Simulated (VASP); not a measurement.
# K (P6_3/mmc) in VASP: single point with RPBE

Aim: the single point of K with RPBE.

Everything below comes from runs of VASP 6.6.1. Logs are shortened: lines on timing, memory, paths and dates and some standing lists are left out, and cuts for length are marked.

**1. The cell of the first run**

It takes space group P6_3/mmc (No. 194, hexagonal). Conventional cell: a = 4.762 Å, b = 4.762 Å, c = 7.830 Å, α = 90.00°, β = 90.00°, γ = 120.00°.

This isn't the form of K at room conditions, which is bcc.

**2. Single point, RPBE**

Contents of INCAR:

```
  ALGO = Normal
  EDIFF = 1E-6
  ENCUT = 520
  GGA = RP
  ISIF = 2
  ISMEAR = -1
  LASPH = True
  LCHARG = False
  LREAL = False
  LWAVE = False
  NBANDS = 26
  NELM = 100
  PREC = Accurate
  SIGMA = 0.05
```

Contents of KPOINTS:

```
k-points
0
Gamma
  8 5 5
```

Contents of POSCAR:

```
K
1.0
    4.7623960204      0.0000000000      0.0000000000
    0.0000000000      7.8299713200      0.0000000000
    0.0000000000      0.0000000000      8.2487118731
K
4
Direct
    0.5000000000      0.7500000000      0.1666666667
    0.0000000000      0.2500000000      0.3333333333
    0.0000000000      0.7500000000      0.6666666667
    0.5000000000      0.2500000000      0.8333333333
```

Potentials or basis: VASP PAW PBE potentials, release 64 (K_sv).

Launch:

```bash
cat potpaw_PBE.64/K_sv/POTCAR > POTCAR
mpirun -np 1 vasp_std > vasp.out
```

OUTCAR:

```text
EDIFF = 1E-6
   ENCUT = 520
   GGA = RP
   ISIF = 2
   ISMEAR = -1
   LASPH = True
   LREAL = False
   NELM = 100
   PREC = Accurate

 ion  position               nearest neighbor table
   1  0.500  0.750  0.167-
   2  0.000  0.250  0.333-
   3  0.000  0.750  0.667-
   4  0.500  0.250  0.833-

  LATTYP: Found a simple orthorhombic cell.
 ALAT       =     4.7623960204
 B/A-ratio  =     1.6441243623
 C/A-ratio  =     1.7320508076

  Lattice vectors:

 A1 = (   4.7623960204,   0.0000000000,   0.0000000000)
 A2 = (   0.0000000000,   7.8299713200,   0.0000000000)
 A3 = (   0.0000000000,   0.0000000000,   8.2487118731)

Analysis of symmetry for initial positions (statically):
=====================================================================
 Subroutine PRICEL returns following result:

  LATTYP: Found a hexagonal cell.
 ALAT       =     4.7623960204
 C/A-ratio  =     1.6441243623

  Lattice vectors:

 A1 = (   2.3811980102,   0.0000000000,   4.1243559366)
 A2 = (   2.3811980102,   0.0000000000,  -4.1243559365)
 A3 = (   0.0000000000,   7.8299713200,   0.0000000000)

   2 primitive cells build up your supercell.

 Routine SETGRP: Setting up the symmetry group for a
 simple orthorhombic supercell.

 Subroutine GETGRP returns: Found  8 space group operations
 (whereof  4 operations were pure point group operations)
 out of a pool of  8 trial point group operations.

The static configuration has the point symmetry C_2h.
 The point group associated with its full space group is D_2h.

Analysis of symmetry for dynamics (positions and initial velocities):
=====================================================================
 Subroutine PRICEL returns following result:

  LATTYP: Found a hexagonal cell.
 ALAT       =     4.7623960204
 C/A-ratio  =     1.6441243623

  Lattice vectors:

 A1 = (   2.3811980102,   0.0000000000,   4.1243559366)
 A2 = (   2.3811980102,   0.0000000000,  -4.1243559365)
 A3 = (   0.0000000000,   7.8299713200,   0.0000000000)

   2 primitive cells build up your supercell.

 Routine SETGRP: Setting up the symmetry group for a
 simple orthorhombic supercell.

 Subroutine GETGRP returns: Found  8 space group operations
 (whereof  4 operations were pure point group operations)
 out of a pool of  8 trial point group operations.

The dynamic configuration has the point symmetry C_2h.
 The point group associated with its full space group is D_2h.

 Subroutine INISYM returns: Found  8 space group operations
 (whereof  4 operations are pure point group operations),
 and found     2 'primitive' translations

----------------------------------------------------------------------------------------

                                     Primitive cell

  volume of cell :     153.7949

  direct lattice vectors                    reciprocal lattice vectors
     2.381198010  0.000000000  4.124355937     0.209978338  0.000000000  0.121231050
     2.381198010  0.000000000 -4.124355937     0.209978338  0.000000000 -0.121231050
     0.000000000  7.829971320  0.000000000     0.000000000  0.127714389  0.000000000

  length of vectors
     4.762396020  4.762396020  7.829971320     0.242462100  0.242462100  0.127714389

  position of ions in fractional coordinates (direct lattice)
     0.666666667  0.333333333  0.750000000
     0.333333333  0.666666667  0.250000000

  ion indices of the primitive-cell ions
   primitive index   ion index
                 1           1
                 2           4

----------------------------------------------------------------------------------------

 KPOINTS: k-points

Automatic generation of k-mesh.
 Grid dimensions read from file:
 generate k-points for:    8    5    5

 Generating k-lattice:

  Cartesian coordinates                     Fractional coordinates (reciprocal lattice)
     0.026247292  0.000000000  0.000000000     0.125000000  0.000000000  0.000000000
     0.000000000  0.025542878  0.000000000     0.000000000  0.200000000  0.000000000
     0.000000000  0.000000000  0.024246210     0.000000000  0.000000000  0.200000000

  Length of vectors
     0.026247292  0.025542878  0.024246210

  Shift w.r.t. Gamma in fractional coordinates (k-lattice)
     0.000000000  0.000000000  0.000000000

 Subroutine IBZKPT returns following result:
 ===========================================

 Found     45 irreducible k-points:

 Following reciprocal coordinates:
            Coordinates               Weight
  0.000000  0.000000  0.000000      1.000000
  0.125000  0.000000  0.000000      2.000000
  0.250000  0.000000  0.000000      2.000000
  0.375000  0.000000  0.000000      2.000000
  0.500000  0.000000  0.000000      1.000000
  0.000000  0.200000  0.000000      2.000000
[... 16 lines left out ...]
  0.250000  0.200000  0.200000      8.000000
  0.375000  0.200000  0.200000      8.000000
 [... further k-points ...]
   k-points           NKPTS =     45   k-points in BZ     NKDIM =     45   number of bands    NBANDS=     26
   number of dos      NEDOS =    301   number of ions     NIONS =      4
   total plane-waves  NPLWV = 138240
   dimension x,y,z NGX =    36 NGY =   60 NGZ =   64
   dimension x,y,z NGXF=    72 NGYF=  120 NGZF=  128
   ions per type =               4
   NGX,Y,Z   is equivalent  to a cutoff of  12.57, 12.74, 12.90 a.u.
   NGXF,Y,Z  is equivalent  to a cutoff of  25.13, 25.48, 25.80 a.u.
 SYSTEM =  unknown system
   PREC   = accura    normal or accurate (medium, high low for compatibility)
   ISTART =      0    job   : 0-new  1-cont  2-samecut
   ICHARG =      2    charge: 1-file 2-atom 10-const
   ISPIN  =      1    spin polarized calculation?
   LNONCOLLINEAR =      F non collinear calculations
   LSORBIT =      F    spin-orbit coupling
   LASPH  =      T    aspherical Exc in radial PAW
   ENCUT  =  520.0 eV  38.22 Ry    6.18 a.u.   8.85 14.56 15.34*2*pi/ulx,y,z
   NELM   =    100;   NELMIN=  2; NELMDL= -5     # of ELM steps
   EDIFF  = 0.1E-05   stopping-criterion for ELM
   LREAL  =      F    real-space projection
   EDIFFG = 0.1E-04   stopping-criterion for IOM
   NSW    =      0    number of steps for IOM
   IBRION =     -1    ionic relax: 0-MD 1-quasi-New 2-CG
   NFREE  =      0    steps in history (QN), initial steepest desc. (CG)
   ISIF   =      2    stress and relaxation
   ISYM   =      2    0-nonsym 1-usesym 2-fastsym
   POTIM  = 0.5000    time-step for ionic-motion
   TEBEG  =    0.0;   TEEND  =   0.0 temperature during run
   PSTRESS=    0.0 pullay stress
   NELECT =      36.0000    total number of electrons
   NUPDOWN=      -1.0000    fix difference up-down
   EMIN   =  10.00;   EMAX   =-10.00  energy-range for DOS
   EFERMI =   0.00;   METHOD = LEGACY
   ISMEAR =    -1;   SIGMA  =   0.05  broadening in eV -4-tet -1-fermi 0-gaus
   EFERMI_NEDOS =   21; number of points for ismear=-14 and -15
   IALGO  =     38    algorithm
   IMIX   =      4    mixing-type and parameters
     AMIX     =   0.40;   BMIX     =  1.00
     AMIX_MAG =   1.60;   BMIX_MAG =  1.00
  volume/ion in A,a.u.               =      76.90       518.93
  Fermi-wavevector in a.u.,A,eV,Ry     =   0.800790  1.513273  8.724925  0.641264
  Thomas-Fermi vector in A             =   1.908153
   LORBIT       =      0    0 simple, 1 ext, 2 COOP (PROOUT), +10 PAW based schemes
   GGA     = RP    functional components
   LHFCALC =     F    Hartree Fock is set to
   AEXX    =    0.0000 exact exchange contribution
   IVDW    =     0    specifies the selected vdW correction
   LEPSILON=     F    determine dielectric tensor
   LRPA    =     F    only Hartree local field effects (RPA)
 non-spin polarized calculation
  energy-cutoff  :      520.00
  volume of cell :      307.59
 maximum number of plane-waves:      8330
 NGX is ok and might be reduce to    36
   NGX = 17   NGY = 29   NGZ = 31

 number of electron      35.9999993 magnetization

 Free energy of the ion-electron system (eV)
  ---------------------------------------------------
  ext. energy  EPLUGINS =         0.00000000
  ---------------------------------------------------
  free energy    TOTEN  =        -3.76501772 eV

  energy without entropy =       -3.73975790  energy(sigma->0) =       -3.75238781

 E-fermi :  -0.0987     XC(G=0):  -5.4129

 val. band max:       -0.1093529647   @ k =   0.2500   0.2000   0.0000
 cond. band min:      -0.0893708936   @ k =   0.5000   0.0000   0.4000
 fundamental gap:      0.0199820711
 Fermi energy:        -0.0986900561

 k-point     1 :       0.0000    0.0000    0.0000
  band No.  band energies     occupation
      1     -32.3577      2.00000
      2     -32.3549      2.00000
      3     -32.3547      2.00000
      4     -32.3538      2.00000
      5     -15.8225      2.00000
      6     -15.8196      2.00000
[... 18 lines left out ...]
     25       2.5866      0.00000
     26       3.9604      0.00000

 k-point     2 :       0.1250    0.0000    0.0000
  band No.  band energies     occupation
      1     -32.3574      2.00000
      2     -32.3547      2.00000
      3     -32.3546      2.00000
      4     -32.3538      2.00000
      5     -15.8205      2.00000
      6     -15.8176      2.00000
[... 18 lines left out ...]
     25       2.6461      0.00000
     26       3.4870      0.00000

 k-point     3 :       0.2500    0.0000    0.0000
  band No.  band energies     occupation
      1     -32.3566      2.00000
      2     -32.3544      2.00000
      3     -32.3543      2.00000
      4     -32.3539      2.00000
      5     -15.8150      2.00000
      6     -15.8126      2.00000
[... 572 lines left out ...]
 k-point    23 :       0.2500    0.2000    0.2000
  band No.  band energies     occupation
      1     -32.3562      2.00000
      2     -32.3545      2.00000
      3     -32.3545      2.00000
      4     -32.3539      2.00000
      5     -15.8120      2.00000
      6     -15.8117      2.00000
[... 18 lines left out ...]
     25       2.5084      0.00000
     26       2.6631      0.00000

 k-point    24 :       0.3750    0.2000    0.2000
  band No.  band energies     occupation
      1     -32.3554      2.00000
      2     -32.3543      2.00000
      3     -32.3541      2.00000
      4     -32.3539      2.00000
      5     -15.8155      2.00000
      6     -15.8127      2.00000
[... 18 lines left out ...]
     25       2.0588      0.00000
     26       2.6642      0.00000

 [... further k-points ...]

------------------------ aborting loop because EDIFF is reached ----------------------------------------

  FORCE on cell =-STRESS in cart. coord.  units (eV):
  Direction    XX          YY          ZZ          XY          YZ          ZX
  --------------------------------------------------------------------------------------
  -------------------------------------------------------------------------------------
  Total        0.3267878      0.2483005      0.3119098      0.0000000     -0.0000000      0.0000000
  in kB        1.7021764      1.2933506      1.6246798      0.0000000     -0.0000000      0.0000000
  external PRESSURE =       1.5400690 kB  Pullay stress =       0.0000000 kB

 VOLUME and BASIS-vectors are now :
 -----------------------------------------------------------------------------
  energy-cutoff  :      520.00
  volume of cell :      307.59
      direct lattice vectors                 reciprocal lattice vectors
     4.762396020  0.000000000  0.000000000     0.209978338  0.000000000  0.000000000
     0.000000000  7.829971320  0.000000000     0.000000000  0.127714389  0.000000000
     0.000000000  0.000000000  8.248711873     0.000000000  0.000000000  0.121231050

 POSITION                                       TOTAL-FORCE (eV/Angst)
 -----------------------------------------------------------------------------------
      2.38120      5.87248      1.37479         0.000000     -0.000000     -0.000212
      0.00000      1.95749      2.74957        -0.000000      0.000000      0.000212
      0.00000      5.87248      5.49914        -0.000000      0.000000     -0.000212
      2.38120      1.95749      6.87393         0.000000      0.000000      0.000212
 -----------------------------------------------------------------------------------
    total drift:                                0.000000      0.000000      0.000000

  FREE ENERGIE OF THE ION-ELECTRON SYSTEM (eV)
  ---------------------------------------------------
  free  energy   TOTEN  =        -3.7650177204 eV

  energy  without entropy=       -3.7397578994  energy(sigma->0) =       -3.75238781
```

It took 3.6 min on 1 thread of AMD EPYC 7R43 (Zen 3), shared host; peak memory 0.48 GiB.

Results:

```
Free energy            : -3.7650 eV
Pressure               : 0.2 GPa
Band gap on the k mesh : zero (bands 18 and 19 overlap by 1.30 eV)
```

Caveat: the PAW data sets were made with another functional, which shifts forces and pressure a little.
